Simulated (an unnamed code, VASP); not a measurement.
## Cross-check of Zn27HSe26 (H_Se) between VASP and the unnamed code

Wanted: the spread between two codes on one cell, functional and k mesh. The structure shown is the end of the unnamed-code relaxation below.

Main program and level: unnamed code; plane waves, with VASP 6.6.1 beside it; r2SCAN.

## 1. Set-up

The cell holds 54 atoms: 27 Zn, 26 Se and 1 H. Cell: a = 12.017 Å, b = 12.017 Å, c = 12.017 Å, α = 60.0°, β = 60.0°, γ = 60.0°. It derives from ZnSe (ZnSe (F-43m)). Nearest the centre at fractional (0.417, 0.417, 0.417): H54 at 1.33 Å, Zn23 at 1.97 Å, Zn17 at 1.97 Å, Zn15 at 2.23 Å, Zn14 at 2.39 Å, Se46 at 3.80 Å, Se35 at 3.81 Å, Se41 at 3.82 Å. The cell carries charge −1.

Coordinates:

```xyz
54
Lattice="0.0000 8.4973 8.4973 8.4973 0.0000 8.4973 8.4973 8.4973 0.0000" Properties=species:S:1:pos:R:3 pbc="T T T"
Zn    8.5054    8.4973    0.0288
Zn   11.3291   11.3192   16.9289
Zn    5.6632    5.6553    0.0288
Zn   11.3420    8.4898    2.8536
Zn    5.6463   11.2984   11.3341
Zn    8.5451   14.1048   11.2905
Zn   14.1750    8.4951    5.7133
Zn    8.5544    2.9063    5.7620
Zn   11.2714    5.6155    5.7687
Zn    8.4973   11.3350    2.8521
Zn    2.8080    5.6384    2.8351
Zn   14.1126    8.5368   11.2894
Zn   11.3350   11.3278    5.7407
Zn    5.8462    5.8380    5.4488
Zn    8.2412    8.2331    5.5612
Zn    5.6854    2.9171    8.4995
Zn    7.9962    6.2428    8.6065
Zn   11.2590    8.5040    8.4962
Zn    8.5029   14.1672    5.7129
Zn    2.9150    8.5441    5.7610
Zn    5.6257   11.2626    5.7676
Zn    2.9244    5.6776    8.5003
Zn    6.2407    7.9976    8.6037
Zn    8.5114   11.2517    8.4972
Zn   14.1250   14.1170   11.4244
Zn    8.5622    8.5539   11.4273
Zn   11.3424   11.3340   11.3588
Se    1.4237    1.4156    1.4325
Se    4.2288    4.2205    1.4184
Se    7.0794    7.0709    1.4377
Se    4.2374    1.4061    4.2934
Se    7.1255    4.1830    4.1986
Se    9.9240    7.0189    4.2437
Se    7.0882    1.4315    7.1126
Se    9.7770    4.3901    7.2411
Se   12.7310    7.0750    7.1129
Se    1.4135    4.2298    4.2926
Se    4.1915    7.1167    4.1973
Se    7.0274    9.9154    4.2421
Se    4.3747    4.3676    6.9949
Se    9.7836    9.7768    6.9885
Se    7.0758    4.2782    9.9695
Se    9.9092    7.1048    9.9800
Se   12.7140    9.9547    9.8508
Se    1.4393    7.0800    7.1124
Se    4.4012    9.7661    7.2401
Se    7.0831   12.7231    7.1129
Se    4.2844    7.0677    9.9713
Se    7.1126    9.9025    9.9819
Se    9.9624   12.7060    9.8517
Se    7.0875    7.0798   12.7879
Se    9.9624    9.9533   12.8540
Se   12.7151   12.7064   12.8503
H     7.0145    7.0084    5.7525
```

## 2. The unnamed code: relaxation, r2SCAN

The unnamed code runs on its PAW soft_1 files.

This run makes the geometry at which the two programs are then compared.

The input, input.yaml:

```yaml
crystal:
  lattice:
    - [0.0, 2.8324425, 2.8324425]
    - [2.8324425, 0.0, 2.8324425]
    - [2.8324425, 2.8324425, 0.0]
  atoms:
    - { symbol: Zn, position: [0.0, 0.0, 0.0] }
    - { symbol: Se, position: [0.25, 0.25, 0.25] }
  supercell: [3, 3, 3]
  defects: [{ substitution: { at: 27, symbol: H } }]
total_charge: -1
basis:
  ecutwfc: 500
  xc_grid: 2
hamiltonian:
  xc: r2scan
  pseudopotentials: { kind: paw, paw: { folder: soft_1 } }
kpoints:
  mp_grid: { grid: [1, 1, 1], shift: [0.25, 0.25, 0.25] }
scf:
  occupations: { method: fixed }
  max_iter: 60
output:
  forces: true
  charged_corrections: { epsilon: 7.48, static_epsilon: 10.54 }
relax:
  f_tol: 0.02
  max_steps: 80
  random_displacement: { amplitude: 0.05, seed: 4155 }
checkpoint:
  write: "../qm1.relax.run"
  compress: false
  write_wavefunctions: true
  write_every: 100000
```

Launch:

```console
$ dft run input.yaml --threads 32 --pin off --max-ram 56524MiB --backend cuda --events-out ev --progress --plain --runs-dir out --max-vram 78GiB
```

Numbers of over 12 decimals in the logs are rounded to 6 here.

Log:

```text
Engine: dft, aarch64-unknown-linux-gnu
Pseudopotentials: kind: paw
Pseudopotential: Zn, paw, valence charge 12, recommended cutoff 500 eV (meta_gga), soft_1/Zn.paw
Pseudopotential: Se, paw, valence charge 16, recommended cutoff 500 eV (meta_gga), soft_1/Se.paw
Pseudopotential: H, paw, valence charge 1, recommended cutoff 500 eV (meta_gga), soft_1/H.paw
Functional definition: r2SCAN
  parameter k0 = 0.174
  parameter k1 = 0.065
  parameter a1 = 4.9479
  exchange = r2scan_x(k0 = k0, k1 = k1, a1 = a1)
  correlation = r2scan_c
[...]
Crystal: 54 atoms, lattice volume = 1227.092 Å³
Basis set: ecut = 500 eV, 30923 PW (Γ), exchange–correlation on 180×180×180 points (8 copies of the dense FFT grid, shifted against one another)
Bands: 446, of which v1, the nominal top of the filled ones, is band 371 counted from 1 (370 counted from 0)
Symmetry: 1 space group operations
k-points: 1
Non-local potential: Zn, projectors of the file, l = 0: 2, l = 1: 2, l = 2: 3, l = 3: 1
Non-local potential: Se, projectors of the file, l = 0: 2, l = 1: 2, l = 2: 3, l = 3: 1
Non-local potential: H, projectors of the file, l = 0: 2, l = 1: 1
PAW form: soft (Blöchl's): semilocal exchange-correlation on the pseudo side does not see the compensation charge
PAW frozen core: Zn, regenerated for the run's functional (the file was generated under x = pbe(κ = 0.804, μ = 0.219515), c = pbe(β = 0.066725))
PAW frozen core: Se, regenerated for the run's functional (the file was generated under x = pbe(κ = 0.804, μ = 0.219515), c = pbe(β = 0.066725))
PAW one-centre angular grid: Zn, 590 points (default); XC on 160 Gauss nodes
PAW one-centre angular grid: Se, 590 points (default); XC on 160 Gauss nodes
PAW one-centre angular grid: H, 302 points (default); XC on 160 Gauss nodes
Initial density: superposition of atomic densities (chi_scale 0.1, normalization cell), built separately for each of the 2 bonded fragments (scf.initial_density.interfragment_charge_transfer: auto; true builds it for the cell as a whole; a typed value also counts as a typed key of the start: scf.initial_density.chi_scale says what that changes, if anything)
Initial wavefunctions: pseudopotential atomic-orbital guess
[...]
Functional: x = r2scan, c = r2scan; τ floored in thin density (d = 2e-4 eV/Å³)
SCF iter   1: F=—  HF=-232278.727576 eV  |F-HF|=—  |Δ(HF+E_count)|=         —  Δρ=6.84e-2  dr2=3.70e1  dr2_τ=1.58e-1  ethr=3.10e-3  ⟨swp⟩=5.0  Hψ=1492  notcnv=0  defer=70
preconditioner: auto → Resta (q_TF=auto, 2.509 Å⁻¹)  ε∞=4.4  [insulator: Δε(μ)=0.645 eV  Ē_g=12.590 eV  n_scr=330 (ndim 8)  ℏωp=23.3 eV  f_vac=0.059  ε∞_Penn≈4.4]
SCF iter   2: F=—  HF=-232271.088865 eV  |F-HF|=—  |Δ(HF+E_count)|=    7.64e0  Δρ=2.00e-2  dr2=3.37e0  dr2_τ=6.11e-2  ethr=3.10e-3  ⟨swp⟩=3.0  Hψ=717  notcnv=0  defer=71
[...]
SCF iter  10: F=-232270.180073 eV  HF=-232270.180075 eV  |F-HF|=2.38e-6  |Δ(HF+E_count)|=   3.24e-6  Δρ=2.36e-5  dr2=3.65e-6  dr2_τ=5.68e-8  ethr=1.35e-9  ⟨swp⟩=4.0  Hψ=1563  notcnv=0
SCF 1 converged in 10 iterations: F = -232270.180073 eV  dr2 = 3.65e-6
  greatest PAW one-centre occupation: 1.000 electrons in one spin orbital (limit 2), on the Se atom at site 47 (counted from 0), in its partial waves of l = 2
relax step   1: F+E_penalty+E_count = -232270.18007293 eV  Δ(F+E_penalty+E_count) = +0.000e0 eV  max|allowed force component| = 5.912e-1 eV/Å  Δτ_max = 0.0000 Å  (10 SCF iters, dr2 threshold 1.00e-5 eV, accepted)
[... from here on, the SCF cycles and remarks between the steps are left out ...]
relax step   2: F+E_penalty+E_count = -232270.83615308 eV  Δ(F+E_penalty+E_count) = -6.561e-1 eV  max|allowed force component| = 5.690e-1 eV/Å  Δτ_max = 0.1946 Å  (8 SCF iters, dr2 threshold 2.18e-5 eV, accepted)
relax step   3: F+E_penalty+E_count = -232271.16729332 eV  Δ(F+E_penalty+E_count) = -3.311e-1 eV  max|allowed force component| = 8.078e-1 eV/Å  Δτ_max = 0.1953 Å  (7 SCF iters, dr2 threshold 2.02e-5 eV, accepted)
relax step   6: F+E_penalty+E_count = -232272.07786824 eV  Δ(F+E_penalty+E_count) = -3.566e-1 eV  max|allowed force component| = 4.749e-1 eV/Å  Δτ_max = 0.1947 Å  (7 SCF iters, dr2 threshold 9.91e-5 eV, accepted)
relax step   9: F+E_penalty+E_count = -232272.36378162 eV  Δ(F+E_penalty+E_count) = -6.957e-2 eV  max|allowed force component| = 1.842e-1 eV/Å  Δτ_max = 0.1782 Å  (6 SCF iters, dr2 threshold 1.19e-5 eV, accepted)
relax step  12: F+E_penalty+E_count = -232272.52830943 eV  Δ(F+E_penalty+E_count) = -1.087e-2 eV  max|allowed force component| = 1.277e-1 eV/Å  Δτ_max = 0.1697 Å  (6 SCF iters, dr2 threshold 2.56e-5 eV, accepted)
relax step  15: F+E_penalty+E_count = -232272.62157581 eV  Δ(F+E_penalty+E_count) = -3.396e-2 eV  max|allowed force component| = 1.220e-1 eV/Å  Δτ_max = 0.1976 Å  (7 SCF iters, dr2 threshold 1.66e-5 eV, accepted)
relax step  18: F+E_penalty+E_count = -232272.63821181 eV  Δ(F+E_penalty+E_count) = -8.699e-4 eV  max|allowed force component| = 2.862e-2 eV/Å  Δτ_max = 0.0150 Å  (6 SCF iters, dr2 threshold 6.41e-7 eV, accepted)
[...]
SCF 20 converged in 2 iterations: F = -232272.638519 eV  dr2 = 4.03e-8
[...]
--- Relaxed structure (19 steps of the walk, 19 accepted, 0 SCFs on fresh bases) ---
  F+E_penalty+E_count = -232272.63851918 eV   max|allowed force component| = 1.003e-2 eV/Å
  atoms:
    - { symbol: Zn, position: [0.00122375, 0.0021714, -0.00121515] }
    - { symbol: Se, position: [0.083812, 0.084766, 0.082781] }
    - { symbol: Zn, position: [-0.00445125, -0.00329034, 0.336536] }
    - { symbol: Se, position: [0.082973, 0.083952, 0.413714] }
    - { symbol: Zn, position: [0.00122968, 0.00215608, 0.664312] }
    - { symbol: Se, position: [0.084103, 0.085104, 0.748025] }
    - { symbol: Zn, position: [7.828299678075412e-5, 0.335741, -0.000967008] }
    - { symbol: Se, position: [0.086031, 0.419240, 0.079437] }
    - { symbol: Zn, position: [-0.00050185, 0.334344, 0.330145] }
    - { symbol: Se, position: [0.073915, 0.420200, 0.418362] }
    - { symbol: Zn, position: [-0.00850116, 0.337207, 0.668410] }
    - { symbol: Se, position: [0.078758, 0.420645, 0.747251] }
    - { symbol: Zn, position: [0.00197051, 0.670402, -0.00223423] }
    - { symbol: Se, position: [0.085666, 0.751373, 0.082802] }
    - { symbol: Zn, position: [0.00669699, 0.671387, 0.335332] }
    - { symbol: Se, position: [0.109101, 0.743059, 0.407542] }
    - { symbol: Zn, position: [0.00664275, 0.672242, 0.654217] }
    - { symbol: Se, position: [0.085728, 0.751350, 0.746885] }
    - { symbol: Zn, position: [0.334798, 0.000850808, -0.000850237] }
    - { symbol: Se, position: [0.418302, 0.086871, 0.079479] }
    - { symbol: Zn, position: [0.333369, 0.000277085, 0.330178] }
    - { symbol: Se, position: [0.419103, 0.074846, 0.418416] }
    - { symbol: Zn, position: [0.336202, -0.00761546, 0.668451] }
    - { symbol: Se, position: [0.419553, 0.079676, 0.747332] }
    - { symbol: Zn, position: [0.337367, 0.338221, -0.00426803] }
    - { symbol: Se, position: [0.411178, 0.412014, 0.102821] }
    - { symbol: Zn, position: [0.320137, 0.321095, 0.366903] }
    - { symbol: H, position: [0.338131, 0.338854, 0.486647] }
    - { symbol: Zn, position: [0.326754, 0.327705, 0.642146] }
    - { symbol: Se, position: [0.410821, 0.411622, 0.739753] }
    - { symbol: Zn, position: [0.337238, 0.663016, 0.00606363] }
    - { symbol: Se, position: [0.422007, 0.751239, 0.081467] }
    - { symbol: Zn, position: [0.403254, 0.609603, 0.331428] }
    - { symbol: Se, position: [0.422234, 0.752263, 0.413887] }
    - { symbol: Zn, position: [0.337815, 0.662049, 0.662964] }
    - { symbol: Se, position: [0.417277, 0.742004, 0.754226] }
    - { symbol: Zn, position: [0.669464, 0.00286266, -0.00221443] }
    - { symbol: Se, position: [0.750421, 0.086603, 0.082781] }
    - { symbol: Zn, position: [0.670224, 0.00776472, 0.335294] }
    - { symbol: Se, position: [0.741710, 0.110339, 0.407609] }
    - { symbol: Zn, position: [0.671073, 0.00768713, 0.654363] }
    - { symbol: Se, position: [0.750405, 0.086668, 0.746895] }
    - { symbol: Zn, position: [0.662177, 0.338175, 0.00597854] }
    - { symbol: Se, position: [0.750510, 0.422954, 0.081245] }
    - { symbol: Zn, position: [0.609638, 0.402882, 0.331553] }
    - { symbol: Se, position: [0.751523, 0.423190, 0.413848] }
    - { symbol: Zn, position: [0.661229, 0.338747, 0.662913] }
    - { symbol: Se, position: [0.741134, 0.418264, 0.754161] }
    - { symbol: Zn, position: [0.671763, 0.672710, -0.010415] }
    - { symbol: Se, position: [0.752011, 0.752916, 0.081168] }
    - { symbol: Zn, position: [0.671916, 0.672887, 0.334742] }
    - { symbol: Se, position: [0.755818, 0.756886, 0.415526] }
    - { symbol: Zn, position: [0.667878, 0.668869, 0.665948] }
    - { symbol: Se, position: [0.755621, 0.756649, 0.739720] }
```

Wall time 21 s (1 × NVIDIA GB200 (shared by up to 2 runs) with 32 threads of Arm Neoverse V2, shared host); peak memory 2.2 GiB.

The column dr2 measures how far the density is from self-consistency, as an energy; F and HF (Harris–Foulkes) agree once it is small.

## 3. VASP: single point, r2SCAN

The same cell, functional and mesh now go to VASP, with its own data sets.

Lines of VASP's logs that name or quote its potential files are left out.

The input, INCAR:

```
SYSTEM = Zn27HSe26
PREC = Accurate
ENCUT = 440
EDIFF = 1E-06
NELM = 120
ISMEAR = 0
SIGMA = 0.01
LREAL = Auto
ALGO = Normal
METAGGA = R2SCAN
LASPH = .TRUE.
NELECT = 482
NBANDS = 279
LORBIT = 11
LWAVE = .FALSE.
LCHARG = .FALSE.
ISIF = 2
ISYM = 0
GGA_COMPAT = .FALSE.
EFERMI = MIDGAP
LMIXTAU = .TRUE.
```

The input, POSCAR:

```
Zn27HSe26
1.0
    0.0000000000      8.4973275000      8.4973275000
    8.4973275000      0.0000000000      8.4973275000
    8.4973275000      8.4973275000      0.0000000000
Zn Se H
27 26 1
Direct
    0.0012200000      0.0021700000      0.9987800000
    0.9955500000      0.9967100000      0.3365400000
    0.0012300000      0.0021600000      0.6643100000
    0.0000783000      0.3357400000      0.9990330000
    0.9994980000      0.3343400000      0.3301400000
    0.9915000000      0.3372100000      0.6684100000
    0.0019700000      0.6704000000      0.9977700000
    0.0067000000      0.6713900000      0.3353300000
    0.0066400000      0.6722400000      0.6542200000
    0.3348000000      0.0008510000      0.9991500000
    0.3333700000      0.0002770000      0.3301800000
    0.3362000000      0.9923800000      0.6684500000
    0.3373700000      0.3382200000      0.9957300000
    0.3201400000      0.3211000000      0.3669000000
    0.3267500000      0.3277100000      0.6421500000
    0.3372400000      0.6630200000      0.0060600000
    0.4032500000      0.6096000000      0.3314300000
    0.3378200000      0.6620500000      0.6629600000
    0.6694600000      0.0028600000      0.9977900000
    0.6702200000      0.0077600000      0.3352900000
    0.6710700000      0.0076900000      0.6543600000
    0.6621800000      0.3381700000      0.0059800000
    0.6096400000      0.4028800000      0.3315500000
    0.6612300000      0.3387500000      0.6629100000
    0.6717600000      0.6727100000      0.9895800000
    0.6719200000      0.6728900000      0.3347400000
    0.6678800000      0.6688700000      0.6659500000
    0.0838100000      0.0847700000      0.0827800000
    0.0829700000      0.0839500000      0.4137100000
    0.0841000000      0.0851000000      0.7480300000
    0.0860300000      0.4192400000      0.0794400000
    0.0739100000      0.4202000000      0.4183600000
    0.0787600000      0.4206500000      0.7472500000
    0.0856700000      0.7513700000      0.0828000000
    0.1091000000      0.7430600000      0.4075400000
    0.0857300000      0.7513500000      0.7468900000
    0.4183000000      0.0868700000      0.0794800000
    0.4191000000      0.0748500000      0.4184200000
    0.4195500000      0.0796800000      0.7473300000
    0.4111800000      0.4120100000      0.1028200000
    0.4108200000      0.4116200000      0.7397500000
    0.4220100000      0.7512400000      0.0814700000
    0.4222300000      0.7522600000      0.4138900000
    0.4172800000      0.7420000000      0.7542300000
    0.7504200000      0.0866000000      0.0827800000
    0.7417100000      0.1103400000      0.4076100000
    0.7504100000      0.0866700000      0.7469000000
    0.7505100000      0.4229500000      0.0812500000
    0.7515200000      0.4231900000      0.4138500000
    0.7411300000      0.4182600000      0.7541600000
    0.7520100000      0.7529200000      0.0811700000
    0.7558200000      0.7568900000      0.4155300000
    0.7556200000      0.7566500000      0.7397200000
    0.3381300000      0.3388500000      0.4866500000
```

The input, KPOINTS:

```
Points of the shifted mesh
1
Reciprocal
 0.2500000000  0.2500000000  0.2500000000 1
```

PAW data sets: Zn, Se and H (PBE family, release 64).

Launch:

```console
$ export OMP_NUM_THREADS=3
$ mpirun -np 1 vasp_std
```

Log:

```text
[banner, memory and clock lines left out]
running    1 mpi-ranks, on    1 nodes
[...]
Offloading initialized ...    1 GPUs detected
[...]
|                                                                             |
|               ----> ADVICE to this user running VASP <----                  |
|                                                                             |
|     You enforced a specific xc type in the INCAR file but a different       |
|     [... a line on the potential file left out ...]
|     I HOPE YOU KNOW WHAT YOU ARE DOING!                                     |
|                                                                             |

 LDA part: xc-table for (None), standard interpolation
 POSCAR, INCAR and KPOINTS ok, starting setup
[...]
entering main loop
       N       E                     dE             d eps       ncg     rms          rms(c)
DAV:   1     0.374135680899E+04    0.37414E+04   -0.19365E+05   558   0.182E+03
DAV:   2     0.798875035258E+02   -0.36615E+04   -0.35575E+04   558   0.460E+02
DAV:   3    -0.661978099428E+03   -0.74187E+03   -0.70469E+03   605   0.184E+02
DAV:   4    -0.726558053221E+03   -0.64580E+02   -0.63742E+02   620   0.522E+01
DAV:   5    -0.727998392709E+03   -0.14403E+01   -0.14305E+01   604   0.723E+00BRMIX: very serious problems
 the old and the new charge density differ
 old charge density:   481.00000 new  481.99999
    0.259E+01
DAV:   6    -0.652405082944E+03    0.75593E+02   -0.45352E+01   652   0.485E+01    0.238E+01
DAV:   7    -0.651851003804E+03    0.55408E+00   -0.16296E+01   604   0.128E+01    0.124E+01
DAV:   8    -0.652319342527E+03   -0.46834E+00   -0.13282E+00   612   0.527E+00    0.279E+00
DAV:   9    -0.652377846156E+03   -0.58504E-01   -0.37005E-01   636   0.525E+00    0.983E-01
[...]
DAV:  18    -0.652378561850E+03    0.68251E-05   -0.20001E-06   308   0.108E-02    0.248E-03
DAV:  19    -0.652378559992E+03    0.18579E-05   -0.13733E-06   300   0.463E-03    0.186E-03
DAV:  20    -0.652378559737E+03    0.25539E-06   -0.45504E-07   300   0.291E-03
   1 F= -.65237856E+03 E0= -.65237856E+03  d E =0.000000E+00
```

From OUTCAR (step 3):

```text
  Total        3.5725824      3.5624224      9.1919780     -3.4301512     -2.2024606     -2.2941989
  in kB        4.6646147      4.6513491     12.0016924     -4.4786465     -2.8756873     -2.9954674
  external PRESSURE =       7.1058854 kB  Pullay stress =       0.0000000 kB

 POSITION                                       TOTAL-FORCE (eV/Angst)
 -----------------------------------------------------------------------------------
      8.50540      8.49733      0.02881         0.005576     -0.004649     -0.000133
     11.32906     11.31920     16.92889         0.002183     -0.007128     -0.011040
      5.66321      5.65531      0.02881         0.003738     -0.005966     -0.001251
     11.34200      8.48978      2.85356         0.010755     -0.011446      0.006663
      5.64630     11.29837     11.33406        -0.005602      0.002866     -0.010247
      8.54508     14.10480     11.29048        -0.006352     -0.010159      0.013196
     14.17499      8.49512      5.71335         0.013422     -0.003744     -0.001721
      8.55443      2.90634      5.76195         0.007355      0.001011     -0.004992
     11.27137      5.61554      5.76867        -0.012826      0.000930      0.005829
      8.49734     11.33501      2.85214        -0.002651      0.005539      0.008524
      2.80800      5.63840      2.83511        -0.001864      0.001308     -0.012976
     14.11262      8.53684     11.28938        -0.003303     -0.010211      0.008119
     11.33501     11.32779      5.74071         0.001261      0.000285      0.000566
      5.84616      5.83800      5.44883        -0.012490     -0.000668     -0.009723
[...]
-----------------------------------------------------------------------------------
    total drift:                                0.064381     -0.010240     -0.035784

  FREE ENERGIE OF THE ION-ELECTRON SYSTEM (eV)
  ---------------------------------------------------
  free  energy   TOTEN  =      -652.3785597367 eV

  energy  without entropy=     -652.3785597367  energy(sigma->0) =     -652.37855974

[... 3 further parts left out ...]
[key lines of the parts left out:]
E-fermi :   2.6994
```

The run ends at a pressure of 0.71 GPa, with forces up to 0.023 eV/Å.

## 4. Side by side

Known differences besides the potentials themselves: VASP keeps PBE cores, the unnamed code makes them for the functional; fixed occupations in the unnamed code, narrow Gaussian smearing in VASP; the cutoff is 500 eV in the unnamed code and 440 eV in VASP (PREC = Accurate, projectors in real space). Total energies have different zeros and are not compared.

Compared:

```csv
quantity,unnamed code,VASP,difference
gap on the k mesh (eV),1.918,1.921,-0.002
```

The largest component of a force difference here is 13 meV/Å. A gap on the mesh is an upper bound, since the band edges may lie between its points. The cell carries a charge of -1 e against a uniform background, so its pressure also hangs on how the neutralising background is counted, and in a defect's cell a gap may be the spacing between its levels.

## 5. Results

```yaml
difference_in_gap_on_the_k_mesh_single_point_r2scan: -0.0022 eV
```

The difference in gap on the k mesh is -0.0022 eV (single point, r2SCAN), within the 0.08 eV picked in this series as the mark of a large difference. The data sets hold unlike numbers of valence electrons (742 in the unnamed code and 482 in VASP), so part of the differences may come from the potentials. How closely two codes agree says nothing of how well the functional describes the real material.

[Lines on the potential files, build, host, timing and source positions are cut from VASP's logs without a mark.]

[Logs are printed without paths, hosts, clocks, repeated set-up lines and the standing remarks that a program may print on its own settings, such as how far it seeks lower states.]

[Hosts, paths, dates, database ids (printed as entryN), source tags and the programs' standing remarks are cut or masked in the printed files.]

[VASP runs that did not converge can be left out without a line of their own.]
